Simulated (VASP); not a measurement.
Runs of VASP 6.6.1 on MnCo. Symmetry: Pm-3m, No. 221, cubic system. Conventional cell: a = 2.854 Å, b = 2.854 Å, c = 2.854 Å, α = 90.00°, β = 90.00°, γ = 90.00°. Co (site symmetry m-3m) is surrounded by 8 Mn at 2.47 Å. Mn (site symmetry m-3m) has 8 Co at 2.47 Å as nearest neighbours. The cell comes from a database or a generator and needn't be the stable form of this composition.

```csv
level,pressure (GPa),moment (μB)
TPSS,(a),4.08
AM05,-,(b)
BLYP,-,4.05
r2SCAN,-1.8,4.08
PBEsol,-,4.02
```

Alike in all rows: task band structure; potentials or basis VASP PAW PBE potentials, release 64 (Co, Mn_pv); spin collinear, ferromagnetic start; cell as given; k mesh 7 × 7 × 7; cutoff (eV) 520; smearing fermi-dirac 0.05 eV.

Task: Fill in the values left out.

Result: (a) -5.7; (b) 4.03.

Caveats: the PAW data sets were made with another functional, which shifts forces and pressure a little.

Cost: 5 timed runs behind this (inputs of 2 atoms) took 82 s to 4.3 min of wall time each (median 92 s), on one MPI rank of Intel Xeon Platinum 8259CL (Skylake/Cascade Lake). The hosts were shared, so the times are rough.
